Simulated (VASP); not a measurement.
# RuS with TPSS: from relaxation to properties, part 3 of 5

Wanted: the relaxed cell of RuS and its properties. The cell is invented: it takes the structure of COD entry 9008781, ZrS (space group 225 there), with some of its atoms replaced by other elements, volume scaled by an estimate. It may not be a known or stable phase.

VASP 6.6.1, plane waves and PAW; the level of theory is named at each step.

Still holding for the runs below: This run has no spin polarisation, although Ru can carry a moment.

So far. Step 3 (Full relaxation (TPSS)): It ends with forces that vanish by symmetry and a pressure of 0.01 GPa. Step 4 (Density, ELF and potential (TPSS)): In this run the pressure is 0.02 GPa, small enough to go on. The relaxed cell has a = 4.902 Å (conventional setting).

**5. Band structure (TPSS)**

Level of this step: TPSS, no spin polarisation; plane waves and PAW (Ru_pv, S); invented cell (VASP).

The mesh alone shows little of the dispersion and can miss band extrema, so KPOINTS_OPT adds a path through the symmetry points after the self-consistent cycle.

INCAR reads:

```
SYSTEM = RuS
PREC = Accurate
ENCUT = 400
EDIFF = 1E-06
NELM = 100
ISMEAR = -1
SIGMA = 0.05
LREAL = .FALSE.
ALGO = Normal
METAGGA = TPSS
LASPH = .TRUE.
NBANDS = 22
LORBIT = 11
LWAVE = .FALSE.
LCHARG = .FALSE.
```

POSCAR reads:

```
RuS
1.0
    0.0000000000      2.4508609976      2.4508609976
    2.4508609976      0.0000000000      2.4508609976
    2.4508609976      2.4508609976      0.0000000000
Ru S
1 1
Direct
    0.0000000000      0.0000000000      0.0000000000
    0.5000000000      0.5000000000      0.5000000000
```

KPOINTS reads:

```
Automatic mesh
0
Gamma
7 7 7
0 0 0
```

KPOINTS_OPT reads:

```
Line mode
16
Line-mode
Reciprocal
  0.00000000   0.00000000   0.00000000 GAMMA
  0.50000000   0.00000000   0.50000000 X

  0.50000000   0.00000000   0.50000000 X
  0.50000000   0.25000000   0.75000000 W

  0.50000000   0.25000000   0.75000000 W
  0.37500000   0.37500000   0.75000000 K

  0.37500000   0.37500000   0.75000000 K
  0.00000000   0.00000000   0.00000000 GAMMA

  0.00000000   0.00000000   0.00000000 GAMMA
  0.50000000   0.50000000   0.50000000 L

  0.50000000   0.50000000   0.50000000 L
  0.62500000   0.25000000   0.62500000 U

  0.62500000   0.25000000   0.62500000 U
  0.50000000   0.25000000   0.75000000 W

  0.50000000   0.25000000   0.75000000 W
  0.50000000   0.50000000   0.50000000 L

  0.50000000   0.50000000   0.50000000 L
  0.37500000   0.37500000   0.75000000 K

  0.62500000   0.25000000   0.62500000 U
  0.50000000   0.00000000   0.50000000 X
```

Potentials, in the order of the species: Ru_pv and S (PBE family, release 64).

Run with:

```sh
> mpirun -np 1 vasp_std
```

The program printed:

```text
[... set-up lines as in an earlier step ...]
 entering main loop
       N       E                     dE             d eps       ncg     rms          rms(c)
DAV:   1     0.136291917619E+03    0.13629E+03   -0.94841E+03   888   0.756E+02
DAV:   2    -0.100063154639E+02   -0.14630E+03   -0.14089E+03   988   0.251E+02
DAV:   3    -0.136972990815E+02   -0.36910E+01   -0.36545E+01  1066   0.406E+01
DAV:   4    -0.137129397948E+02   -0.15641E-01   -0.15636E-01  1024   0.289E+00
DAV:   5    -0.137130411439E+02   -0.10135E-03   -0.10133E-03  1088   0.225E-01    0.239E+01
DAV:   6    -0.265669533562E+02   -0.12854E+02   -0.20315E+01   952   0.351E+01    0.583E+00
DAV:   7    -0.263363606472E+02    0.23059E+00   -0.11068E+00  1016   0.100E+01    0.288E+00
DAV:   8    -0.263156986886E+02    0.20662E-01   -0.40423E-02   994   0.153E+00    0.167E+00
DAV:   9    -0.263263973401E+02   -0.10699E-01   -0.49325E-02  1012   0.166E+00    0.735E-01
DAV:  10    -0.263270740530E+02   -0.67671E-03   -0.94293E-04   992   0.212E-01    0.312E-01
DAV:  11    -0.263268151157E+02    0.25894E-03   -0.13738E-03  1044   0.267E-01    0.827E-02
DAV:  12    -0.263268187174E+02   -0.36017E-05   -0.36384E-05  1006   0.396E-02    0.653E-02
DAV:  13    -0.263268215744E+02   -0.28570E-05   -0.71703E-06  1006   0.154E-02    0.207E-02
DAV:  14    -0.263268203812E+02    0.11932E-05   -0.12984E-06   776   0.798E-03    0.494E-03
DAV:  15    -0.263268204727E+02   -0.91497E-07   -0.51973E-08   524   0.148E-03
   1 F= -.26326820E+02 E0= -.26306172E+02  d E =-.412974E-01
 Start KPOINTS_OPT (optional k-point list driver)
k-point batch [1-20\160]
       N       E                     dE             ncg
DAV:   1     0.716336665628E+03   -0.79583E+04      888
DAV:   2    -0.229598358586E+04   -0.30123E+04     1018
DAV:   3    -0.236443077355E+04   -0.68447E+02      984
DAV:   4    -0.236471479019E+04   -0.28402E+00     1046
DAV:   5    -0.236471667114E+04   -0.18809E-02     1016
DAV:   6    -0.236471669031E+04   -0.19170E-04     1046
DAV:   7    -0.236471669052E+04   -0.20455E-06      838
[...]
k-point batch [141-160\160]
       N       E                     dE             ncg
DAV:   1     0.663662275101E+03   -0.14322E+05      904
DAV:   2    -0.231900401220E+04   -0.29827E+04     1006
DAV:   3    -0.239173229308E+04   -0.72728E+02     1070
DAV:   4    -0.239205146795E+04   -0.31917E+00      968
DAV:   5    -0.239205373356E+04   -0.22656E-02     1142
DAV:   6    -0.239205375663E+04   -0.23069E-04     1014
DAV:   7    -0.239205375688E+04   -0.25097E-06      982
```

It took 4.6 min on 1 MPI rank of AMD EPYC 7R43, shared host; peak memory 0.12 GiB.

From OUTCAR (step 5):

```text
   k-points           NKPTS =     20   k-points in BZ     NKDIM =     20   number of bands    NBANDS=     22

   NELECT =      20.0000    total number of electrons

 E-fermi :  10.2214

 k-point     1 :       0.0000    0.0000    0.0000
  band No.  band energies     occupation
    ...
      8       8.1036      2.00000
      9       8.1036      2.00000
     10       8.1627      2.00000
     11       8.1627      2.00000
     12       8.1627      2.00000
     13      14.6507      0.00000
     14      20.4697      0.00000
     15      22.1393      0.00000
     16      22.4872      0.00000
     17      22.4872      0.00000
    ...

  Total        0.0023727      0.0023727      0.0023727      0.0000000      0.0000000      0.0000000
  in kB        0.1291142      0.1291142      0.1291142      0.0000000      0.0000000      0.0000000
  external PRESSURE =       0.1291142 kB  Pullay stress =       0.0000000 kB

 POSITION                                       TOTAL-FORCE (eV/Angst)
 -----------------------------------------------------------------------------------
      0.00000      0.00000      0.00000         0.000000     -0.000000      0.000000
      2.45086      2.45086      2.45086        -0.000000      0.000000     -0.000000
 -----------------------------------------------------------------------------------
    total drift:                                0.000000     -0.000000     -0.000000

  FREE ENERGIE OF THE ION-ELECTRON SYSTEM (eV)
  ---------------------------------------------------
  free  energy   TOTEN  =       -26.3268204727 eV

  energy  without entropy=      -26.2855230581  energy(sigma->0) =      -26.30617177

[... 10 parts as in an earlier step ...]

[... 6 further parts left out ...]
```

Spin-orbit coupling is off here; it would split degenerate levels.

This step gave:

```
bands    : 22
pressure : 0.01291 GPa
```

Electronic bands along the path, in eV, zero at the Fermi level; # counts the bands kept:

| point | #3 | #4 | #5 | #6 | #7 | #8 | #9 |
| --- | --- | --- | --- | --- | --- | --- | --- |
| Γ | -2.46 | -2.12 | -2.12 | -2.06 | -2.06 | -2.06 | 4.43 |
| 0.47 of the way | -3.67 | -3.21 | -1.78 | -0.13 | -0.13 | 1.19 | 7.82 |
| X | -3.65 | -3.65 | -1.33 | -0.19 | -0.19 | 1.06 | 3.56 |
| 0.47 of the way | -4.85 | -2.34 | -0.40 | -0.24 | -0.19 | 0.93 | 4.86 |
| W | -5.80 | -0.85 | -0.85 | -0.19 | 0.40 | 0.53 | 7.98 |
| 0.47 of the way | -5.29 | -1.51 | -0.54 | -0.10 | 0.64 | 0.69 | 6.70 |
| K | -4.94 | -1.99 | -0.49 | 0.02 | 0.76 | 1.11 | 5.62 |
| 0.47 of the way | -4.93 | -1.64 | -0.95 | -0.11 | 0.11 | 3.63 | 6.25 |
| Γ | -2.46 | -2.12 | -2.12 | -2.06 | -2.06 | -2.06 | 4.43 |
| 0.47 of the way | -4.66 | -1.75 | -1.75 | -1.06 | 1.38 | 1.38 | 6.09 |
| L | -5.74 | -0.68 | -0.68 | 0.11 | 3.55 | 4.31 | 4.31 |
| 0.47 of the way | -5.53 | -1.03 | -0.68 | -0.09 | 2.31 | 3.10 | 5.26 |
| U | -4.94 | -1.99 | -0.49 | 0.02 | 0.76 | 1.11 | 5.62 |
| 0.47 of the way | -5.21 | -1.61 | -0.53 | -0.07 | 0.69 | 0.74 | 6.48 |
| W | -5.80 | -0.85 | -0.85 | -0.19 | 0.40 | 0.53 | 7.98 |
| 0.47 of the way | -5.47 | -1.00 | -0.85 | -0.13 | 1.83 | 2.18 | 6.23 |
| L | -5.74 | -0.68 | -0.68 | 0.11 | 3.55 | 4.31 | 4.31 |
| 0.53 of the way | -5.47 | -1.12 | -0.67 | -0.11 | 2.01 | 2.85 | 5.49 |
| K | -4.94 | -1.99 | -0.49 | 0.02 | 0.76 | 1.11 | 5.62 |
| jump to U | -4.94 | -1.99 | -0.49 | 0.02 | 0.76 | 1.11 | 5.62 |
| 0.47 of the way | -4.24 | -2.84 | -0.41 | -0.28 | -0.12 | 0.98 | 4.34 |
| X | -3.65 | -3.65 | -1.33 | -0.19 | -0.19 | 1.06 | 3.56 |

Of the projections kept (Ru, S), the largest for each band there; the rest of the weight can lie on other orbitals:

```csv
point,#3,#4,#5,#6,#7,#8,#9
Γ,Ru 1.00,Ru 1.00,Ru 1.00,S 0.96,S 0.96,S 0.96,S 0.59
X,S 0.88,S 0.88,Ru 1.00,Ru 1.00,Ru 1.00,Ru 0.93,Ru 0.84
W,S 0.54,Ru 0.85,Ru 0.85,Ru 1.00,Ru 0.95,Ru 0.92,Ru 0.61
K,S 0.54,Ru 0.86,Ru 1.00,Ru 0.93,Ru 0.93,Ru 0.80,Ru 0.78
Γ,Ru 1.00,Ru 1.00,Ru 1.00,S 0.96,S 0.96,S 0.96,S 0.59
L,Ru 0.56,Ru 0.99,Ru 0.99,Ru 0.91,Ru 0.55,Ru 0.64,Ru 0.64
```

The electronic bands as a text plot (rows in eV, shown from -8.0 to 3.6 only):

```
    3.3 |        *                        ***         ****
    2.8 |                              *              *   **
    2.4 |                 *   *             **       *
    1.9 |     **         *            *                    **
    1.4 |    *  *              *             **     *       **
    0.9 |   *    ****  **            *        ***  *         ****
    0.4 |            *** ****                    **           *
   -0.1 | ** ****************** *   *   *************************
   -0.5 |   *      ********** **       * *********    **********
   -1.0 | **      *  **   ** *  *  * ****  **    *******  **
   -1.5 |*   *****  *  * *  ******  * *      ** *           *   *
   -2.0 |****           *     ********         *             *
   -2.5 |**        *            ****                          *
   -2.9 |****     *              * *                           *
   -3.4 |  ****  *              *                               *
   -3.9 | *  ******            **   *                          **
   -4.4 |         *           **     *
   -4.9 |  *       *    *    ***     **       **             ***
   -5.4 |           *  * *****         **   **  ** ***     **
   -5.8 |   *        *** ***  *       *  ******  **************
   -6.3 |    *  *****   *    *                ***  *         ****
   -6.8 |     **         **            *            *       *
   -7.3 |                  **                *       *     *
   -7.8 |                               *  **         ** **
         Γ       X    W  K        Γ      L     U  W     L   K|U X
```

There is no gap at this level.

**6. Total and projected DOS (TPSS)**

Here the states are counted by energy and projected on the atoms. The mesh is finer than in the run before.

Edit INCAR of step 5 so:

```diff
@@ -5,3 +5,3 @@
 NELM = 100
-ISMEAR = -1
+ISMEAR = -5
 SIGMA = 0.05
@@ -15 +15,2 @@
 LCHARG = .FALSE.
+NEDOS = 2001
```

POSCAR is that of step 5.

KPOINTS reads:

```
Automatic mesh
0
Gamma
10 10 10
0 0 0
```

Run with:

```sh
> mpirun -np 1 vasp_std
```

The program printed:

```text
[... set-up lines as in an earlier step ...]
 entering main loop
       N       E                     dE             d eps       ncg     rms          rms(c)
DAV:   1     0.141082114430E+03    0.14108E+03   -0.92957E+03  2084   0.744E+02
DAV:   2    -0.992849518771E+01   -0.15101E+03   -0.14569E+03  2392   0.253E+02
DAV:   3    -0.136818385659E+02   -0.37533E+01   -0.37256E+01  2504   0.412E+01
DAV:   4    -0.136961783292E+02   -0.14340E-01   -0.14328E-01  2404   0.280E+00
DAV:   5    -0.136962580020E+02   -0.79673E-04   -0.79571E-04  2466   0.207E-01    0.238E+01
DAV:   6    -0.265416612022E+02   -0.12845E+02   -0.20933E+01  2242   0.351E+01    0.584E+00
DAV:   7    -0.263191130095E+02    0.22255E+00   -0.11130E+00  2412   0.990E+00    0.301E+00
DAV:   8    -0.263087033124E+02    0.10410E-01   -0.41404E-02  2332   0.146E+00    0.173E+00
DAV:   9    -0.263213360690E+02   -0.12633E-01   -0.48840E-02  2392   0.161E+00    0.683E-01
DAV:  10    -0.263216761848E+02   -0.34012E-03   -0.10965E-03  2316   0.215E-01    0.273E-01
DAV:  11    -0.263213594757E+02    0.31671E-03   -0.12440E-03  2468   0.257E-01    0.720E-02
DAV:  12    -0.263213661368E+02   -0.66612E-05   -0.29425E-05  2398   0.351E-02    0.563E-02
DAV:  13    -0.263213637837E+02    0.23531E-05   -0.66346E-06  2386   0.157E-02    0.174E-02
DAV:  14    -0.263213609519E+02    0.28318E-05   -0.70909E-07  1442   0.632E-03    0.721E-03
DAV:  15    -0.263213608660E+02    0.85929E-07   -0.36304E-08  1280   0.126E-03
   1 F= -.26321361E+02 E0= -.26321361E+02  d E =0.000000E+00
 -----------------------------------------------------------------------------
|                                                                             |
|           W    W    AA    RRRRR   N    N  II  N    N   GGGG   !!!           |
|           W    W   A  A   R    R  NN   N  II  NN   N  G    G  !!!           |
|           W    W  A    A  R    R  N N  N  II  N N  N  G       !!!           |
|           W WW W  AAAAAA  RRRRR   N  N N  II  N  N N  G  GGG   !            |
|           WW  WW  A    A  R   R   N   NN  II  N   NN  G    G                |
|           W    W  A    A  R    R  N    N  II  N    N   GGGG   !!!           |
|                                                                             |
|     Tetrahedron method does not include variations of the Fermi             |
|     occupations, so forces and stress will be inaccurate. We suggest        |
|     using a different smearing scheme ISMEAR = 1 or 2 for metals in         |
|     relaxations.                                                            |
|                                                                             |
 -----------------------------------------------------------------------------
```

Elapsed: 2.5 min, on 1 MPI rank; peak memory 0.12 GiB.

OUTCAR, selected parts (step 6):

```text
   k-points           NKPTS =     47   k-points in BZ     NKDIM =     47   number of bands    NBANDS=     22

   NELECT =      20.0000    total number of electrons

 E-fermi :  10.2093

 k-point     1 :       0.0000    0.0000    0.0000
  band No.  band energies     occupation
    ...
      8       8.1177      2.00000
      9       8.1177      2.00000
     10       8.1499      2.00000
     11       8.1499      2.00000
     12       8.1499      2.00000
     13      14.6511      0.00000
     14      20.4776      0.00000
     15      22.1700      0.00000
     16      22.4894      0.00000
     17      22.4894      0.00000
    ...

  Total        0.0242707      0.0242707      0.0242707     -0.0000000     -0.0000000      0.0000000
  in kB        1.3207074      1.3207074      1.3207074     -0.0000000     -0.0000000      0.0000000
  external PRESSURE =       1.3207074 kB  Pullay stress =       0.0000000 kB

 POSITION                                       TOTAL-FORCE (eV/Angst)
 -----------------------------------------------------------------------------------
      0.00000      0.00000      0.00000         0.000000      0.000000      0.000000
      2.45086      2.45086      2.45086         0.000000      0.000000     -0.000000
 -----------------------------------------------------------------------------------
    total drift:                                0.000000     -0.000000     -0.000000

  FREE ENERGIE OF THE ION-ELECTRON SYSTEM (eV)
  ---------------------------------------------------
  free  energy   TOTEN  =       -26.3213608660 eV

  energy  without entropy=      -26.3213608660  energy(sigma->0) =      -26.32136087

[... 6 parts as in an earlier step ...]

[... 10 further parts left out ...]
```

The DOS at the Fermi level is high for the number of transition-metal atoms. It is one value on this mesh and may be a narrow spike; if it stands, a magnetic instability is possible, which a run without spin can't show. With tetrahedra the forces and stress of a metal are not exact derivatives of the energy.

This step gave:

- irreducible k-points: 47
- free energy (TOTEN): -26.32 eV
- Fermi energy: 10.21 eV
- pressure: 0.1321 GPa
- DOS at the Fermi level: 5.986 states/eV/cell

The density of states has structure finer than the step of the table below, so its rows give means over 0.5 eV, whole bins alone (the curve runs from -12.0 to 7.97 eV). Peaks (eV: height): total -6.74: 1.85, -5.75: 4.53, -5.42: 5.01, -0.72: 6.08, -0.06: 12.6; Ru d -5.42: 1.59, -0.72: 5.08, -0.06: 10.0; S p -6.74: 0.604, -5.75: 1.50, -5.42: 1.70, -0.06: 0.859.

States under -12.0 eV and over 8.0 eV are left out. Table of density of states by energy, zero at the Fermi level; means over each step; values in states/eV/cell:

```csv
energy (eV),total,Ru d,S p
-8.5,0,0,0
-8.0,0.0748,0.00902,0.0221
-7.5,0.498,0.0639,0.151
-7.0,1.33,0.194,0.421
-6.5,1.49,0.193,0.499
-6.0,0.962,0.202,0.320
-5.5,3.60,1.11,1.20
-5.0,1.99,0.608,0.665
-4.5,1.21,0.366,0.400
-4.0,0.645,0.187,0.223
-3.5,0.215,0.0796,0.0640
-3.0,0.259,0.124,0.0482
-2.5,0.627,0.384,0.0623
-2.0,1.12,0.780,0.0709
-1.5,1.65,1.24,0.0844
-1.0,2.42,1.90,0.114
-0.5,2.77,2.23,0.147
0.0,3.98,3.04,0.341
0.5,1.30,0.812,0.161
1.0,1.20,0.760,0.133
1.5,1.06,0.653,0.133
2.0,1.03,0.606,0.145
2.5,0.865,0.478,0.146
3.0,0.761,0.403,0.146
3.5,0.617,0.325,0.145
4.0,0.257,0.105,0.0520
4.5,0.228,0.0253,0.0187
5.0,0.395,0.0316,0.0295
5.5,0.651,0.0529,0.0491
6.0,1.13,0.0916,0.0838
6.5,1.00,0.0806,0.0951
7.0,0.380,0.0374,0.0472
7.5,0.806,0.0724,0.0848
```

The finer mesh and the other smearing move the Fermi level by -0.01 eV from the 7×7×7 run, a small shift, which tests the Fermi level alone. Of the states within 0.3 eV of the Fermi level, the largest shares in the PAW spheres are Ru d 76 % and S p 9 %. The rest lies in smaller channels or between the spheres.

(Continued in part 4 of 5.)

[Lines on the potential files, build, host, timing and source positions are cut from VASP's logs without a mark.]

[Logs are printed without paths, hosts, clocks, repeated set-up lines and the standing remarks that a program may print on its own settings, such as how far it seeks lower states.]

[Hosts, paths, dates, database ids (printed as entryN), source tags and the programs' standing remarks are cut or masked in the printed files.]

[A measured line is paired with the nearest computed mode of its activity, which favours agreement.]

[In band tables of VASP the shares of atoms and orbitals are scaled to a sum of 1 inside the atoms' spheres.]
